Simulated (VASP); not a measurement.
# YCo5 in VASP: single point with r2SCAN

Aim: the single point of YCo5 with r2SCAN.

Program: VASP 6.6.1. These are calculated values, not measurements. Logs are shortened: lines on timing, memory, paths and dates and some standing lists are left out, and cuts for length are marked.

**1. The cell of the first run**

The typed cell holds 6 atoms: a = 4.864 Å, b = 4.864 Å, c = 3.940 Å, α = 90.00°, β = 90.00°, γ = 120.00°.

**2. Single point, r2SCAN**

POSCAR reads:

```
YCo5
1.0
    4.8638059800      0.0000000000      0.0000000000
   -2.4319029900      4.2121763900      0.0000000000
    0.0000000000      0.0000000000      3.9399986800
Y Co
1 5
Direct
    0.0000000000      0.0000000000      0.0000000000
    0.5000000000      0.0000000000      0.5000000000
    0.5000000000      0.5000000000      0.5000000000
    0.0000000000      0.5000000000      0.5000000000
    0.3333000000      0.6667000000      0.0000000000
    0.6666000000      0.3333000000      0.0000000000
```

INCAR.step1 reads:

```
SYSTEM = YCo5
PREC = Accurate
ENCUT = 520
ISMEAR = -1
SIGMA = 0.1
LREAL = .FALSE.
LASPH = .TRUE.
NELM = 60
NBANDS = 37
GGA = PE
ALGO = Normal
EDIFF = 1E-4
LWAVE = .TRUE.
LCHARG = .FALSE.
```

INCAR.step2 reads:

```
SYSTEM = YCo5
PREC = Accurate
ENCUT = 520
EDIFF = 1E-6
ISMEAR = -1
SIGMA = 0.1
LREAL = .FALSE.
LASPH = .TRUE.
NELM = 60
ALGO = Normal
ISIF = 2
LWAVE = .FALSE.
LCHARG = .FALSE.
METAGGA = R2SCAN
LMIXTAU = .TRUE.
NBANDS = 37
ISTART = 1
```

KPOINTS reads:

```
regular mesh
0
G
  8 8 9
  0 0 0
```

Potentials or basis: VASP PAW PBE potentials, release 64 (Y_sv, Co).

Run with:

```
> cat potpaw_PBE.64/Y_sv/POTCAR potpaw_PBE.64/Co/POTCAR > POTCAR
> cp INCAR.step1 INCAR
> mpirun -np 1 vasp_std > vasp.out
> cp INCAR.step2 INCAR
> mpirun -np 1 vasp_std > vasp.out
```

OUTCAR:

```text
SYSTEM = YCo5
   PREC = Accurate
   ENCUT = 520
   EDIFF = 1E-6
   ISMEAR = -1
   LREAL = .FALSE.
   LASPH = .TRUE.
   NELM = 60
   ISIF = 2
   METAGGA = R2SCAN
   ISTART = 1

 ion  position               nearest neighbor table
   1  0.000  0.000  0.000-   6 2.81   5 2.81   5 2.81   6 2.81   6 2.81   5 2.81   3 3.13   4 3.13
                             4 3.13   3 3.13   4 3.13   4 3.13   3 3.13   3 3.13   2 3.13   2 3.13
   2  0.500  0.000  0.500-   5 2.42   6 2.42   5 2.42   6 2.42   3 2.43   4 2.43   3 2.43   4 2.43
                             1 3.13   1 3.13   1 3.13   1 3.13
   3  0.500  0.500  0.500-   6 2.42   6 2.42   5 2.42   5 2.42   2 2.43   2 2.43   4 2.43   4 2.43
                             1 3.13   1 3.13   1 3.13   1 3.13
   4  0.000  0.500  0.500-   5 2.42   5 2.42   6 2.42   6 2.42   2 2.43   2 2.43   3 2.43   3 2.43
                             1 3.13   1 3.13   1 3.13   1 3.13
   5  0.333  0.667  0.000-   2 2.42   2 2.42   4 2.42   4 2.42   3 2.42   3 2.42   6 2.81   1 2.81
                             1 2.81   6 2.81   6 2.81   1 2.81
   6  0.667  0.333  0.000-   2 2.42   2 2.42   3 2.42   3 2.42   4 2.42   4 2.42   5 2.81   1 2.81
                             1 2.81   5 2.81   5 2.81   1 2.81

  LATTYP: Found a hexagonal cell.
 ALAT       =     4.8638059800
 C/A-ratio  =     0.8100649360

  Lattice vectors:

 A1 = (   4.8638059800,   0.0000000000,   0.0000000000)
 A2 = (  -2.4319029900,   4.2121763900,   0.0000000000)
 A3 = (   0.0000000000,   0.0000000000,   3.9399986800)

Analysis of symmetry for initial positions (statically):
=====================================================================
 Subroutine PRICEL returns:
 Original cell was already a primitive cell.

 Routine SETGRP: Setting up the symmetry group for a
 hexagonal supercell.

 Subroutine GETGRP returns: Found  4 space group operations
 (whereof  4 operations were pure point group operations)
 out of a pool of 24 trial point group operations.

The static configuration has the point symmetry C_2v.

Analysis of symmetry for dynamics (positions and initial velocities):
=====================================================================
 Subroutine PRICEL returns:
 Original cell was already a primitive cell.

 Routine SETGRP: Setting up the symmetry group for a
 hexagonal supercell.

 Subroutine GETGRP returns: Found  4 space group operations
 (whereof  4 operations were pure point group operations)
 out of a pool of 24 trial point group operations.

The dynamic configuration has the point symmetry C_2v.

 Subroutine INISYM returns: Found  4 space group operations
 (whereof  4 operations are pure point group operations),
 and found     1 'primitive' translations

----------------------------------------------------------------------------------------

                                     Primitive cell

  volume of cell :      80.7196

  direct lattice vectors                    reciprocal lattice vectors
     4.863805980  0.000000000  0.000000000     0.205600306  0.118703481  0.000000000
    -2.431902990  4.212176390  0.000000000     0.000000000  0.237406962  0.000000000
     0.000000000  0.000000000  3.939998680     0.000000000  0.000000000  0.253807192

  length of vectors
     4.863805980  4.863803254  3.939998680     0.237406829  0.237406962  0.253807192

  position of ions in fractional coordinates (direct lattice)
     0.000000000  0.000000000  0.000000000
     0.500000000  0.000000000  0.500000000
     0.500000000  0.500000000  0.500000000
     0.000000000  0.500000000  0.500000000
     0.333300000  0.666700000  0.000000000
     0.666600000  0.333300000  0.000000000

  ion indices of the primitive-cell ions
   primitive index   ion index
                 1           1
                 2           2
                 3           3
                 4           4
                 5           5
                 6           6

----------------------------------------------------------------------------------------

 KPOINTS: regular mesh

Automatic generation of k-mesh.
 Grid dimensions read from file:
 generate k-points for:    8    8    9

 Generating k-lattice:

  Cartesian coordinates                     Fractional coordinates (reciprocal lattice)
     0.025700038  0.014837935  0.000000000     0.125000000  0.000000000  0.000000000
     0.000000000  0.029675870  0.000000000     0.000000000  0.125000000  0.000000000
     0.000000000  0.000000000  0.028200799     0.000000000  0.000000000  0.111111111

  Length of vectors
     0.029675854  0.029675870  0.028200799

  Shift w.r.t. Gamma in fractional coordinates (k-lattice)
     0.000000000  0.000000000  0.000000000

 Subroutine IBZKPT returns following result:
 ===========================================

 Found    105 irreducible k-points:

 Following reciprocal coordinates:
            Coordinates               Weight
  0.000000  0.000000  0.000000      1.000000
  0.125000  0.000000  0.000000      4.000000
  0.000000  0.125000  0.000000      2.000000
  0.250000  0.000000  0.000000      4.000000
  0.000000  0.250000  0.000000      2.000000
  0.375000  0.000000  0.000000      4.000000
[... 16 lines left out ...]
  0.125000  0.000000  0.111111      8.000000
  0.000000  0.125000  0.111111      4.000000
 [... further k-points ...]
   k-points           NKPTS =    105   k-points in BZ     NKDIM =    105   number of bands    NBANDS=     37
   number of dos      NEDOS =    301   number of ions     NIONS =      6
   total plane-waves  NPLWV =  38880
   dimension x,y,z NGX =    36 NGY =   36 NGZ =   30
   dimension x,y,z NGXF=    72 NGYF=   72 NGZF=   60
   ions per type =               1   5
   NGX,Y,Z   is equivalent  to a cutoff of  12.30, 12.30, 12.66 a.u.
   NGXF,Y,Z  is equivalent  to a cutoff of  24.61, 24.61, 25.32 a.u.
 SYSTEM =  YCo5
   PREC   = accura    normal or accurate (medium, high low for compatibility)
   ISTART =      1    job   : 0-new  1-cont  2-samecut
   ICHARG =      0    charge: 1-file 2-atom 10-const
   ISPIN  =      1    spin polarized calculation?
   LNONCOLLINEAR =      F non collinear calculations
   LSORBIT =      F    spin-orbit coupling
   LASPH  =      T    aspherical Exc in radial PAW
   ENCUT  =  520.0 eV  38.22 Ry    6.18 a.u.   9.04  9.04  7.33*2*pi/ulx,y,z
   NELM   =     60;   NELMIN=  2; NELMDL=  0     # of ELM steps
   EDIFF  = 0.1E-05   stopping-criterion for ELM
   LREAL  =      F    real-space projection
   EDIFFG = 0.1E-04   stopping-criterion for IOM
   NSW    =      0    number of steps for IOM
   IBRION =     -1    ionic relax: 0-MD 1-quasi-New 2-CG
   NFREE  =      0    steps in history (QN), initial steepest desc. (CG)
   ISIF   =      2    stress and relaxation
   ISYM   =      2    0-nonsym 1-usesym 2-fastsym
   POTIM  = 0.5000    time-step for ionic-motion
   TEBEG  =    0.0;   TEEND  =   0.0 temperature during run
   PSTRESS=    0.0 pullay stress
   NELECT =      56.0000    total number of electrons
   NUPDOWN=      -1.0000    fix difference up-down
   EMIN   =  10.00;   EMAX   =-10.00  energy-range for DOS
   EFERMI =   0.00;   METHOD = LEGACY
   ISMEAR =    -1;   SIGMA  =   0.10  broadening in eV -4-tet -1-fermi 0-gaus
   EFERMI_NEDOS =   21; number of points for ismear=-14 and -15
   IALGO  =     38    algorithm
   IMIX   =      4    mixing-type and parameters
     AMIX     =   0.40;   BMIX     =  1.00
     AMIX_MAG =   1.60;   BMIX_MAG =  1.00
  volume/ion in A,a.u.               =      13.45        90.79
  Fermi-wavevector in a.u.,A,eV,Ry     =   1.449254  2.738693 28.576828  2.100338
  Thomas-Fermi vector in A             =   2.567002
   LORBIT       =      0    0 simple, 1 ext, 2 COOP (PROOUT), +10 PAW based schemes
   METAGGA = R2SCAN    functional components
   LHFCALC =     F    Hartree Fock is set to
   AEXX    =    0.0000 exact exchange contribution
   IVDW    =     0    specifies the selected vdW correction
   LEPSILON=     F    determine dielectric tensor
   LRPA    =     F    only Hartree local field effects (RPA)
 non-spin polarized calculation
  energy-cutoff  :      520.00
  volume of cell :       80.72
 maximum number of plane-waves:      2189
   NGX = 19   NGY = 19   NGZ = 15

 number of electron      55.9999954 magnetization

 Free energy of the ion-electron system (eV)
  ---------------------------------------------------
  ext. energy  EPLUGINS =         0.00000000
  ---------------------------------------------------
  free energy    TOTEN  =       -84.99398939 eV

  energy without entropy =      -84.56890040  energy(sigma->0) =      -84.78144489

 E-fermi :   7.7414     XC(G=0): -13.3769

 val. band max:        7.7413200631   @ k =  -0.2500   0.1250   0.2222
 cond. band min:       7.7433001571   @ k =   0.5000   0.0000   0.4444
 fundamental gap:      0.0019800940
 Fermi energy:         7.7413559670

 k-point     1 :       0.0000    0.0000    0.0000
  band No.  band energies     occupation
      1     -35.3975      2.00000
      2     -14.8222      2.00000
      3     -14.8222      2.00000
      4     -14.7463      2.00000
      5      -0.2585      2.00000
      6       3.2959      2.00000
[... 29 lines left out ...]
     36      10.8596      0.00000
     37      10.8600      0.00000

 k-point     2 :       0.1250    0.0000    0.0000
  band No.  band energies     occupation
      1     -35.3973      2.00000
      2     -14.8277      2.00000
      3     -14.8227      2.00000
      4     -14.7465      2.00000
      5      -0.0974      2.00000
      6       3.3785      2.00000
[... 29 lines left out ...]
     36      11.0810      0.00000
     37      11.3900      0.00000

 k-point     3 :       0.0000    0.1250    0.0000
  band No.  band energies     occupation
      1     -35.3973      2.00000
      2     -14.8277      2.00000
      3     -14.8228      2.00000
      4     -14.7465      2.00000
      5      -0.0974      2.00000
      6       3.3785      2.00000
[... 29 lines left out ...]
     36      11.0806      0.00000
     37      11.3904      0.00000

 k-point     4 :       0.2500    0.0000    0.0000
  band No.  band energies     occupation
      1     -35.3967      2.00000
      2     -14.8409      2.00000
      3     -14.8241      2.00000
      4     -14.7470      2.00000
      5       0.3631      2.00000
      6       3.5180      2.00000
[... 29 lines left out ...]
     36      11.3863      0.00000
     37      12.5469      0.00000
[... 683 lines left out ...]
      1     -35.3967      2.00000
      2     -14.8209      2.00000
      3     -14.8209      2.00000
      4     -14.7630      2.00000
      5      -0.1133      2.00000
      6       3.3252      2.00000
[... 29 lines left out ...]
     36      10.5367      0.00000
     37      11.0517      0.00000

 k-point    23 :       0.1250    0.0000    0.1111
  band No.  band energies     occupation
      1     -35.3965      2.00000
      2     -14.8263      2.00000
      3     -14.8214      2.00000
      4     -14.7630      2.00000
      5       0.0451      2.00000
      6       3.4110      2.00000
[... 29 lines left out ...]
     36      10.9572      0.00000
     37      11.6244      0.00000

 k-point    24 :       0.0000    0.1250    0.1111
  band No.  band energies     occupation
      1     -35.3965      2.00000
      2     -14.8262      2.00000
      3     -14.8215      2.00000
      4     -14.7630      2.00000
      5       0.0451      2.00000
      6       3.4110      2.00000
[... 29 lines left out ...]
     36      10.9571      0.00000
     37      11.6245      0.00000

 [... further k-points ...]

------------------------ aborting loop because EDIFF is reached ----------------------------------------

  FORCE on cell =-STRESS in cart. coord.  units (eV):
  Direction    XX          YY          ZZ          XY          YZ          ZX
  --------------------------------------------------------------------------------------
  -------------------------------------------------------------------------------------
  Total       -3.3361305     -3.3382491     -5.5243498      0.0000000      0.0000000      0.0000000
  in kB      -66.2177992    -66.2598514   -109.6510719      0.0000000      0.0000000      0.0000000
  external PRESSURE =     -80.7095742 kB  Pullay stress =       0.0000000 kB

 VOLUME and BASIS-vectors are now :
 -----------------------------------------------------------------------------
  energy-cutoff  :      520.00
  volume of cell :       80.72
      direct lattice vectors                 reciprocal lattice vectors
     4.863805980  0.000000000  0.000000000     0.205600306  0.118703481  0.000000000
    -2.431902990  4.212176390  0.000000000     0.000000000  0.237406962  0.000000000
     0.000000000  0.000000000  3.939998680     0.000000000  0.000000000  0.253807192

 POSITION                                       TOTAL-FORCE (eV/Angst)
 -----------------------------------------------------------------------------------
      0.00000      0.00000      0.00000        -0.001519      0.000000      0.000000
      2.43190      0.00000      1.97000        -0.000155      0.000000      0.000000
      1.21595      2.10609      1.97000        -0.000452      0.000171      0.000000
     -1.21595      2.10609      1.97000        -0.000452     -0.000171      0.000000
     -0.00024      2.80826      0.00000         0.001289     -0.000481      0.000000
      2.43166      1.40392      0.00000         0.001289      0.000481      0.000000
 -----------------------------------------------------------------------------------
    total drift:                               -0.000019      0.000000     -0.000000

  FREE ENERGIE OF THE ION-ELECTRON SYSTEM (eV)
  ---------------------------------------------------
  free  energy   TOTEN  =       -84.9939893860 eV

  energy  without entropy=      -84.5689003958  energy(sigma->0) =      -84.78144489
```

Run time: 13 min. Hardware: 1 thread of Intel Xeon Platinum 8488C (Sapphire Rapids), shared host; peak memory 0.41 GiB.

Results:

* Free energy: -84.9940 eV
* Pressure: -8.1 GPa
* Band gap on the k mesh: zero (bands 28 and 29 overlap by 1.08 eV)

Caveat: the cell stands under tension; the PAW data sets were made with another functional, which shifts forces and pressure a little; the run has no spin polarisation. Spin polarisation is off, so any magnetic state and its effect on volume and gap are missing.
